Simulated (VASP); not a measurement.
# Bismuth with PBEsol: from relaxation to properties, part 2 of 4

What structure and properties does PBEsol give Bismuth, and how near are they to the measured ones? The start is a cell from a database of measured crystal structures.

VASP 6.6.1, plane waves and PAW; the level of theory is named at each step.

Still holding for the runs below: The k-mesh is coarse for a metal.

So far. Step 2 (Relaxing cell and atoms (PBEsol)): It ends with a largest force of 0.001 eV/Å and a pressure of -0.03 GPa. The volume lies -2.0 % from that of the database's start, which holds the thermal and zero-point expansion of its experiment. Step 3 (Second relaxation): It ends with a largest force of 0.007 eV/Å and a pressure of 0.03 GPa. The relaxed cell has a = 4.514, c = 11.773 Å (conventional setting).

## 4. Single point with fields (PBEsol)

Level of this step: PBEsol; plane waves and PAW (Bi_d) (VASP).

The relaxed cell gets a fresh self-consistent run, on a basis set for its own volume, to fix the density and to check the remaining stress.

Contents of INCAR:

```
SYSTEM = Bi
PREC = Accurate
ENCUT = 400
EDIFF = 1E-06
NELM = 100
ISMEAR = 1
SIGMA = 0.2
LREAL = .FALSE.
ALGO = Normal
GGA = PS
NBANDS = 21
LORBIT = 11
LWAVE = .FALSE.
LCHARG = .TRUE.
ISIF = 2
LELF = .TRUE.
LVHAR = .TRUE.
```

Contents of POSCAR:

```
Bi
1.0
    2.2569148546      1.3030303989      3.9243476710
   -2.2569148546      1.3030303989      3.9243476710
    0.0000000000     -2.6060607977      3.9243476710
Bi
2
Direct
    0.2349557539      0.2349557539      0.2349557539
    0.7650442461      0.7650442461      0.7650442461
```

Contents of KPOINTS:

```
Automatic mesh
0
Gamma
6 6 6
0 0 0
```

Potentials, in the order of the species: Bi_d (PBE family, release 64).

Run with:

```bash
mpirun -np 2 vasp_std
```

Output:

```text
[banner, memory and clock lines left out]
running    2 mpi-ranks, on    1 nodes
 distrk:  each k-point on    2 cores,    1 groups
 distr:  one band on    1 cores,    2 groups

 POSCAR found type information on POSCAR Bi
 POSCAR found :  1 types and       2 ions
 [... a notice as in an earlier step ...]

 LDA part: xc-table for (Slater+PW92), standard interpolation
|                                                                             |
|           W    W    AA    RRRRR   N    N  II  N    N   GGGG   !!!           |
|           W    W   A  A   R    R  NN   N  II  NN   N  G    G  !!!           |
|           W    W  A    A  R    R  N N  N  II  N N  N  G       !!!           |
|           W WW W  AAAAAA  RRRRR   N  N N  II  N  N N  G  GGG   !            |
|           WW  WW  A    A  R   R   N   NN  II  N   NN  G    G                |
|           W    W  A    A  R    R  N    N  II  N    N   GGGG   !!!           |
|                                                                             |
|     The number of bands has been changed from the values supplied in        |
|     The orbitals not found in the WAVECAR file will be initialized with     |
|     random numbers, which is usually adequate. For correlated               |
|     calculations, however, you should redo the groundstate calculation.     |
|     I found NBANDS = 21. Now, NBANDS = 22.                                  |
|                                                                             |

 POSCAR, INCAR and KPOINTS ok, starting setup
 FFT: planning ... GRIDC
 FFT: planning ... GRID_SOFT
 FFT: planning ... GRID
 WAVECAR not read
 entering main loop
       N       E                     dE             d eps       ncg     rms          rms(c)
DAV:   1     0.285525632330E+03    0.28553E+03   -0.14102E+04  1408   0.140E+03
DAV:   2     0.152046887371E+02   -0.27032E+03   -0.26371E+03  1438   0.398E+02
DAV:   3    -0.784928999978E+01   -0.23054E+02   -0.22845E+02  1696   0.134E+02
DAV:   4    -0.861577233645E+01   -0.76648E+00   -0.76616E+00  1780   0.274E+01
DAV:   5    -0.864214049494E+01   -0.26368E-01   -0.26368E-01  1974   0.445E+00    0.108E+00
DAV:   6    -0.862939372403E+01    0.12747E-01   -0.19316E-02  1884   0.155E+00    0.627E-01
DAV:   7    -0.862428576453E+01    0.51080E-02   -0.13756E-02  1768   0.131E+00    0.117E-01
DAV:   8    -0.862427569136E+01    0.10073E-04   -0.16525E-03  1642   0.467E-01    0.197E-02
DAV:   9    -0.862428722510E+01   -0.11534E-04   -0.69811E-05  2044   0.620E-02    0.108E-02
DAV:  10    -0.862428595244E+01    0.12727E-05   -0.48527E-06  1364   0.203E-02    0.224E-03
DAV:  11    -0.862428613129E+01   -0.17885E-06   -0.47092E-07  1040   0.707E-03
   1 F= -.86242861E+01 E0= -.86241277E+01  d E =-.475408E-03
```

Wall time 12 s (2 MPI ranks of AMD EPYC 7R13 (Zen 3), shared host); peak memory 0.24 GiB; 22 s of CPU time.

OUTCAR, selected parts (step 4):

```text
  LATTYP: Found a trigonal (rhomboedric) cell.
 ALAT       =     4.7108446721
 COS(alpha) =     0.5409470568

The static configuration has the point symmetry D_3d.

 Found     32 irreducible k-points:

   k-points           NKPTS =     32   k-points in BZ     NKDIM =     32   number of bands    NBANDS=     22

   ENCUT  =  400.0 eV  29.40 Ry    5.42 a.u.   7.68  7.68  7.68*2*pi/ulx,y,z

   NELECT =      30.0000    total number of electrons

 E-fermi :   6.2865

 k-point     1 :       0.0000    0.0000    0.0000
  band No.  band energies     occupation
    ...
     11      -6.8472      2.00000
     12      -1.0705      2.00000
     13       4.8093      2.00000
     14       5.1379      2.00000
     15       5.1379      2.00000
     16       8.9474     -0.00000
     17       9.3611     -0.00000
     18       9.3611     -0.00000
     19      11.9098      0.00000
     20      12.1052      0.00000
    ...

 k-point     2 :       0.1667    0.0000    0.0000
  band No.  band energies     occupation
    ...
     11      -6.5818      2.00000
     12      -1.6718      2.00000
     13       4.9102      2.00000
     14       5.1279      2.00000
     15       5.1737      2.00000
     16       8.2099     -0.00000
     17       8.5871     -0.00000
     18       8.7501     -0.00000
     19      11.3221      0.00000
     20      11.9544      0.00000
    ...

  Total        0.0154227      0.0154227      0.0043163      0.0000000      0.0000000      0.0000000
  in kB        0.3568466      0.3568466      0.0998687      0.0000000      0.0000000      0.0000000
  external PRESSURE =       0.2711873 kB  Pullay stress =       0.0000000 kB

 POSITION                                       TOTAL-FORCE (eV/Angst)
 -----------------------------------------------------------------------------------
      0.00000      0.00000      2.76614         0.000000      0.000000      0.006581
      0.00000      0.00000      9.00690         0.000000     -0.000000     -0.006581
 -----------------------------------------------------------------------------------
    total drift:                                0.000000      0.000000     -0.000000

  FREE ENERGIE OF THE ION-ELECTRON SYSTEM (eV)
  ---------------------------------------------------
  free  energy   TOTEN  =        -8.6242861313 eV

  energy  without entropy=       -8.6238107235  energy(sigma->0) =       -8.62412766

 total charge
# of ion       s       p       d       tot
------------------------------------------
    1        1.525   1.360   9.914  12.799
    2        1.525   1.360   9.914  12.799
--------------------------------------------------
tot          3.050   2.720  19.828  25.598

[... 5 parts as in an earlier step ...]

[... 5 further parts left out ...]
```

Numbers from this step:

```yaml
scf_cycles: 11
bands: 22
pressure: 0.02712 GPa
```

Valence electrons inside each PAW sphere by angular momentum. Sphere charges, by row:

| atom | s (e) | p (e) | d (e) | tot (e) |
| --- | --- | --- | --- | --- |
| Bi1 | 1.525 | 1.36 | 9.914 | 12.8 |
| Bi2 | 1.525 | 1.36 | 9.914 | 12.8 |

Electrostatic potential energy in the ac plane of the conventional cell at fractional y = 0.333, with atoms of Bi within 0.2 Å of it. With pseudopotentials it is smooth inside the atoms' cores, unlike the true potential.

Values in eV, 24 rows by 14 columns, each cell a mean:
```
  2   1   1   1   2   2   2   1   0   0   0   1   2   2
  0  -1  -2  -1   0   2   3   3   3   3   3   3   3   2
  0  -2  -3  -2  -1   1   3   3   4   4   4   3   3   2
  0  -1  -2  -1   0   2   3   3   4   4   4   4   3   2
  0  -2  -2  -2   0   1   3   3   4   4   4   4   3   2
  0  -2  -2  -2  -1   1   3   3   4   4   4   3   3   2
  1  -1  -1  -1   1   2   2   3   3   3   3   3   3   2
  2   2   2   2   2   2   1   0  -2  -3  -2   0   1   2
  2   3   3   3   2   1  -3 -15 -33 -42 -35 -18  -4   0
  1   3   3   3   2  -2 -15 -52 -80 -84 -81 -58 -20  -2
  1   3   3   3   1  -2 -19 -61 -85 -85 -85 -68 -25  -3
  1   1   1   1   1  -1  -7 -29 -56 -66 -59 -34  -9  -1
  0  -1  -1  -1   0   1   0  -3  -8 -11  -8  -3  -1   1
  0  -2  -2  -2   0   1   2   2   2   1   1   2   2   1
  1  -1  -1  -1   0   2   3   3   4   4   4   3   3   2
  2   1   1   1   2   3   3   4   4   4   4   4   3   3
  2   1   0   0   1   2   3   4   4   4   4   4   3   3
  0  -1  -2  -1   0   2   3   3   3   3   3   3   3   2
  0  -2  -2  -2   0   1   1   1   0  -1   0   1   1   1
  1   0   0   0   1   0  -2  -8 -20 -26 -22 -10  -2   0
  1   2   2   2   1  -1 -11 -43 -71 -79 -74 -48 -15  -2
  1   3   3   3   1  -2 -20 -63 -85 -85 -85 -70 -26  -3
  2   3   3   3   2  -1 -10 -40 -69 -78 -72 -46 -14  -2
  2   3   3   3   2   1  -1  -6 -16 -22 -18  -8  -2   1
```
Columns run along a (4.5 Å; values clipped at the 3rd and 97th percentile), rows up along c (11.8 Å), edges of the conventional cell, whose origin can differ from the input's. Atoms in or near the plane, at fractional coordinates: Bi at (0.67, 0.57), Bi at (0.67, 0.10).

Valence density in the ac plane of the conventional cell at fractional y = 0.333, with atoms of Bi within 0.2 Å of it. It is the smooth field of the valence electrons, not physical close to the nuclei.

Ten steps, logarithmic in the rise over the least value, from '0' (0.02 × 1e0 e/Å³) to '9' (9.47 × 1e0 e/Å³), each cell a mean:
```
11111111111111
12221100000001
22222100000001
22222100000001
22222100000001
22222100000001
11221100000001
11111112222211
10001124565431
10001246898742
11011247999742
11111235677532
12221122333221
12222111111111
12221100000001
11111000000000
11111000000000
12221100000001
12222111111111
11111223454322
11111236788642
10001247999742
10001236788642
10000123444321
```
Columns run along a (4.5 Å), rows up along c (11.8 Å), edges of the conventional cell, whose origin can differ from the input's. Atoms in or near the plane, at fractional coordinates: Bi at (0.67, 0.57), Bi at (0.67, 0.10).

ELF in the ac plane of the conventional cell at fractional y = 0.333, with atoms of Bi within 0.2 Å of it. It is the smooth field of the valence electrons, not physical close to the nuclei.

Values, 24 rows by 14 columns, each cell a mean:
```
0.25 0.31 0.34 0.32 0.26 0.21 0.23 0.31 0.38 0.41 0.39 0.32 0.24 0.20
0.35 0.40 0.42 0.40 0.36 0.26 0.16 0.13 0.13 0.14 0.13 0.12 0.15 0.24
0.39 0.43 0.44 0.43 0.40 0.31 0.18 0.09 0.06 0.05 0.05 0.08 0.16 0.29
0.41 0.46 0.48 0.47 0.42 0.32 0.20 0.10 0.05 0.04 0.04 0.09 0.18 0.31
0.40 0.45 0.46 0.45 0.42 0.32 0.20 0.10 0.05 0.04 0.05 0.09 0.18 0.30
0.38 0.41 0.43 0.42 0.39 0.30 0.17 0.10 0.07 0.06 0.07 0.09 0.16 0.28
0.32 0.38 0.40 0.39 0.33 0.24 0.17 0.17 0.21 0.23 0.21 0.17 0.17 0.22
0.22 0.26 0.29 0.27 0.22 0.21 0.28 0.38 0.45 0.47 0.45 0.39 0.30 0.22
0.20 0.14 0.13 0.13 0.18 0.31 0.44 0.53 0.54 0.52 0.53 0.54 0.45 0.34
0.28 0.14 0.10 0.13 0.25 0.40 0.52 0.51 0.33 0.34 0.31 0.48 0.53 0.41
0.34 0.22 0.18 0.21 0.32 0.41 0.51 0.46 0.25 0.41 0.25 0.42 0.53 0.42
0.37 0.32 0.30 0.31 0.36 0.41 0.44 0.50 0.44 0.37 0.43 0.50 0.45 0.41
0.38 0.37 0.37 0.37 0.38 0.39 0.39 0.39 0.41 0.43 0.42 0.39 0.39 0.39
0.37 0.39 0.40 0.39 0.37 0.33 0.29 0.27 0.27 0.27 0.27 0.27 0.28 0.32
0.31 0.36 0.37 0.36 0.32 0.25 0.17 0.13 0.11 0.10 0.10 0.12 0.16 0.23
0.22 0.27 0.29 0.28 0.23 0.17 0.10 0.06 0.04 0.04 0.04 0.06 0.09 0.15
0.25 0.30 0.32 0.31 0.26 0.19 0.12 0.07 0.05 0.05 0.05 0.07 0.11 0.18
0.34 0.37 0.39 0.38 0.35 0.28 0.21 0.17 0.15 0.15 0.15 0.17 0.20 0.27
0.37 0.38 0.39 0.38 0.38 0.36 0.33 0.32 0.32 0.32 0.32 0.32 0.33 0.35
0.38 0.36 0.35 0.36 0.38 0.40 0.41 0.43 0.46 0.46 0.46 0.44 0.41 0.41
0.36 0.29 0.26 0.28 0.35 0.41 0.47 0.50 0.36 0.32 0.34 0.49 0.48 0.42
0.32 0.19 0.14 0.18 0.30 0.41 0.52 0.45 0.25 0.41 0.25 0.41 0.54 0.42
0.25 0.13 0.09 0.12 0.23 0.38 0.50 0.54 0.41 0.34 0.39 0.53 0.52 0.40
0.19 0.16 0.17 0.16 0.18 0.27 0.39 0.49 0.54 0.55 0.54 0.50 0.41 0.29
```
Columns run along a (4.5 Å), rows up along c (11.8 Å), edges of the conventional cell, whose origin can differ from the input's. Atoms in or near the plane, at fractional coordinates: Bi at (0.67, 0.57), Bi at (0.67, 0.10).

In this run the pressure is 0.03 GPa, small enough to go on.

## 5. Bands along the symmetry lines (PBEsol)

Levels along the symmetry lines show where the bands peak and cross; KPOINTS_OPT computes them in the converged potential.

Contents of INCAR:

```
SYSTEM = Bi
PREC = Accurate
ENCUT = 400
EDIFF = 1E-06
NELM = 100
ISMEAR = 1
SIGMA = 0.2
LREAL = .FALSE.
ALGO = Normal
GGA = PS
NBANDS = 27
LORBIT = 11
LWAVE = .FALSE.
LCHARG = .FALSE.
KPAR = 2
```

POSCAR is that of step 4.

KPOINTS is that of step 4.

Contents of KPOINTS_OPT:

```
Line mode
16
Line-mode
Reciprocal
  0.00000000   0.00000000   0.00000000 GAMMA
  0.50000000   0.00000000   0.00000000 L

  0.50000000   0.00000000   0.00000000 L
  0.50000000   0.24016591  -0.24016591 B1

  0.75983409   0.50000000   0.24016591 B
  0.50000000   0.50000000   0.50000000 Z

  0.50000000   0.50000000   0.50000000 Z
  0.00000000   0.00000000   0.00000000 GAMMA

  0.00000000   0.00000000   0.00000000 GAMMA
  0.37008296   0.00000000  -0.37008296 X

  0.62991704   0.37008296   0.00000000 Q
  0.50000000   0.50000000   0.00000000 F

  0.50000000   0.50000000   0.00000000 F
  0.62991704   0.62991704   0.24016591 P1

  0.62991704   0.62991704   0.24016591 P1
  0.50000000   0.50000000   0.50000000 Z

  0.50000000   0.00000000   0.00000000 L
  0.75983409   0.37008296   0.37008296 P
```

Run with:

```bash
mpirun -np 2 vasp_std
```

Output:

```text
[... set-up lines as in an earlier step ...]
 entering main loop
       N       E                     dE             d eps       ncg     rms          rms(c)
DAV:   1     0.296352267028E+03    0.29635E+03   -0.13472E+04  1739   0.114E+03
DAV:   2     0.197109359469E+02   -0.27664E+03   -0.26612E+03  1777   0.345E+02
DAV:   3    -0.766781870352E+01   -0.27379E+02   -0.27091E+02  2003   0.120E+02
DAV:   4    -0.861062321670E+01   -0.94280E+00   -0.94191E+00  2242   0.245E+01
DAV:   5    -0.864222645762E+01   -0.31603E-01   -0.31601E-01  2411   0.395E+00    0.108E+00
DAV:   6    -0.862934923865E+01    0.12877E-01   -0.17886E-02  2358   0.131E+00    0.626E-01
DAV:   7    -0.862427389567E+01    0.50753E-02   -0.11059E-02  2299   0.103E+00    0.120E-01
DAV:   8    -0.862427432514E+01   -0.42947E-06   -0.14310E-03  2112   0.360E-01    0.215E-02
DAV:   9    -0.862428740644E+01   -0.13081E-04   -0.71878E-05  2486   0.535E-02    0.910E-03
DAV:  10    -0.862428598137E+01    0.14251E-05   -0.48528E-06  2066   0.208E-02    0.258E-03
DAV:  11    -0.862428607081E+01   -0.89442E-07   -0.33387E-07  1281   0.512E-03
   1 F= -.86242861E+01 E0= -.86241276E+01  d E =-.475425E-03
 Start KPOINTS_OPT (optional k-point list driver)
k-point batch [1-32\144]
       N       E                     dE             ncg
DAV:   1    -0.254958723066E+03   -0.18371E+05     1755
DAV:   2    -0.916183608286E+04   -0.89069E+04     1811
DAV:   3    -0.100348422595E+05   -0.87301E+03     2040
DAV:   4    -0.100647171435E+05   -0.29875E+02     2159
DAV:   5    -0.100658188831E+05   -0.11017E+01     2393
DAV:   6    -0.100658386311E+05   -0.19748E-01     2318
DAV:   7    -0.100658391872E+05   -0.55602E-03     2444
DAV:   8    -0.100658391944E+05   -0.72168E-05     1848
DAV:   9    -0.100658391948E+05   -0.40593E-06     1159
[...]
k-point batch [129-144\144]
       N       E                     dE             ncg
DAV:   1     0.110975735026E+05   -0.12504E+05      873
DAV:   2     0.666339080044E+04   -0.44342E+04      888
DAV:   3     0.622686883598E+04   -0.43652E+03     1041
DAV:   4     0.621203185296E+04   -0.14837E+02     1112
DAV:   5     0.621145943689E+04   -0.57242E+00     1244
DAV:   6     0.621144968289E+04   -0.97540E-02     1194
DAV:   7     0.621144947760E+04   -0.20529E-03     1235
DAV:   8     0.621144947460E+04   -0.30023E-05      906
DAV:   9     0.621144947437E+04   -0.23530E-06      676
```

Wall time 59 s (2 MPI ranks); peak memory 0.35 GiB.

Parts of OUTCAR (step 5):

```text
   k-points           NKPTS =     32   k-points in BZ     NKDIM =     32   number of bands    NBANDS=     27

   NELECT =      30.0000    total number of electrons

 E-fermi :   6.2864

 k-point     2 :       0.1667    0.0000    0.0000
  band No.  band energies     occupation
    ...
     11      -6.5818      2.00000
     12      -1.6719      2.00000
     13       4.9102      2.00000
     14       5.1279      2.00000
     15       5.1737      2.00000
     16       8.2099     -0.00000
     17       8.5871     -0.00000
     18       8.7501     -0.00000
     19      11.3221      0.00000
     20      11.9544      0.00000
    ...

  Total        0.0169530      0.0169530      0.0058415      0.0000000      0.0000000      0.0000000
  in kB        0.3922560      0.3922560      0.1351594      0.0000000      0.0000000      0.0000000
  external PRESSURE =       0.3065571 kB  Pullay stress =       0.0000000 kB

 POSITION                                       TOTAL-FORCE (eV/Angst)
 -----------------------------------------------------------------------------------
      0.00000      0.00000      2.76614         0.000000      0.000000      0.006529
      0.00000      0.00000      9.00690         0.000000     -0.000000     -0.006529
 -----------------------------------------------------------------------------------
    total drift:                                0.000000      0.000000     -0.000000

  FREE ENERGIE OF THE ION-ELECTRON SYSTEM (eV)
  ---------------------------------------------------
  free  energy   TOTEN  =        -8.6242860708 eV

  energy  without entropy=       -8.6238106463  energy(sigma->0) =       -8.62412760

[... 13 parts as in an earlier step ...]

[... 3 further parts left out ...]
```

Spin-orbit coupling is off here; with elements this heavy it splits and shifts levels by tenths of an eV or more.

This step gave:

| Item | Value |
| --- | --- |
| bands | 27 |
| Fermi energy | 6.286 eV |
| pressure | 0.03066 GPa |

The electronic bands at the labelled points (eV, zero at the Fermi level; # counts the bands kept):

| point | #1 | #2 | #3 | #4 | #5 | #6 | #7 | #8 |
| --- | --- | --- | --- | --- | --- | --- | --- | --- |
| Γ | -7.36 | -1.48 | -1.15 | -1.15 | 2.66 | 3.07 | 3.07 | 5.62 |
| 0.53 of the way | -8.73 | -1.35 | -1.15 | -0.94 | 1.06 | 1.66 | 1.84 | 5.36 |
| L | -10.53 | -1.25 | -1.07 | -0.21 | -0.21 | 0.51 | 1.01 | 7.56 |
| 0.47 of the way | -10.51 | -3.22 | -2.31 | -0.98 | 0.58 | 2.80 | 3.55 | 6.68 |
| B1 | -10.19 | -4.12 | -4.03 | -0.32 | 0.81 | 5.10 | 5.11 | 6.16 |
| jump to B | -10.19 | -4.12 | -4.03 | -0.32 | 0.81 | 5.10 | 5.11 | 6.16 |
| 0.47 of the way | -9.90 | -3.52 | -2.79 | 0.00 | 0.49 | 3.83 | 4.31 | 5.94 |
| Z | -9.97 | -0.83 | -0.50 | -0.50 | 0.71 | 0.71 | 0.77 | 7.11 |
| 0.47 of the way | -8.69 | -1.05 | -0.91 | -0.91 | 1.50 | 1.74 | 1.74 | 5.30 |
| Γ | -7.36 | -1.48 | -1.15 | -1.15 | 2.66 | 3.07 | 3.07 | 5.62 |
| 0.47 of the way | -8.77 | -2.48 | -0.64 | -0.64 | 0.58 | 1.00 | 3.74 | 4.85 |
| X | -10.20 | -4.41 | -2.47 | -2.47 | 3.07 | 3.20 | 4.74 | 6.10 |
| jump to Q | -10.20 | -4.41 | -2.47 | -2.47 | 3.07 | 3.20 | 4.74 | 6.10 |
| 0.47 of the way | -9.64 | -4.66 | -2.88 | -2.78 | 2.93 | 4.29 | 4.87 | 6.70 |
| F | -9.39 | -4.75 | -3.05 | -2.89 | 2.40 | 5.08 | 5.52 | 6.98 |
| 0.53 of the way | -9.58 | -4.68 | -2.84 | -2.75 | 2.67 | 4.56 | 4.98 | 6.71 |
| P1 | -9.91 | -4.48 | -2.43 | -2.39 | 2.90 | 3.61 | 4.61 | 6.14 |
| 0.47 of the way | -9.90 | -3.40 | -1.64 | -1.42 | 1.93 | 2.25 | 4.22 | 5.77 |
| Z | -9.97 | -0.83 | -0.50 | -0.50 | 0.71 | 0.71 | 0.77 | 7.11 |
| jump to L | -10.53 | -1.25 | -1.07 | -0.21 | -0.21 | 0.51 | 1.01 | 7.56 |
| 0.47 of the way | -10.38 | -3.05 | -1.67 | -1.47 | 1.44 | 1.94 | 2.90 | 5.92 |
| P | -9.91 | -4.48 | -2.43 | -2.39 | 2.90 | 3.61 | 4.61 | 6.14 |

There is no gap at this level.

(Continued in part 3 of 4.)

[Lines on the potential files, build, host, timing and source positions are cut from VASP's logs without a mark.]

[Logs are printed without paths, hosts, clocks, repeated set-up lines and the standing remarks that a program may print on its own settings, such as how far it seeks lower states.]

[Hosts, paths, dates, database ids (printed as entryN), source tags and the programs' standing remarks are cut or masked in the printed files.]

[A measured line is paired with the nearest computed mode of its activity, which favours agreement.]

[In band tables of VASP the shares of atoms and orbitals are scaled to a sum of 1 inside the atoms' spheres.]
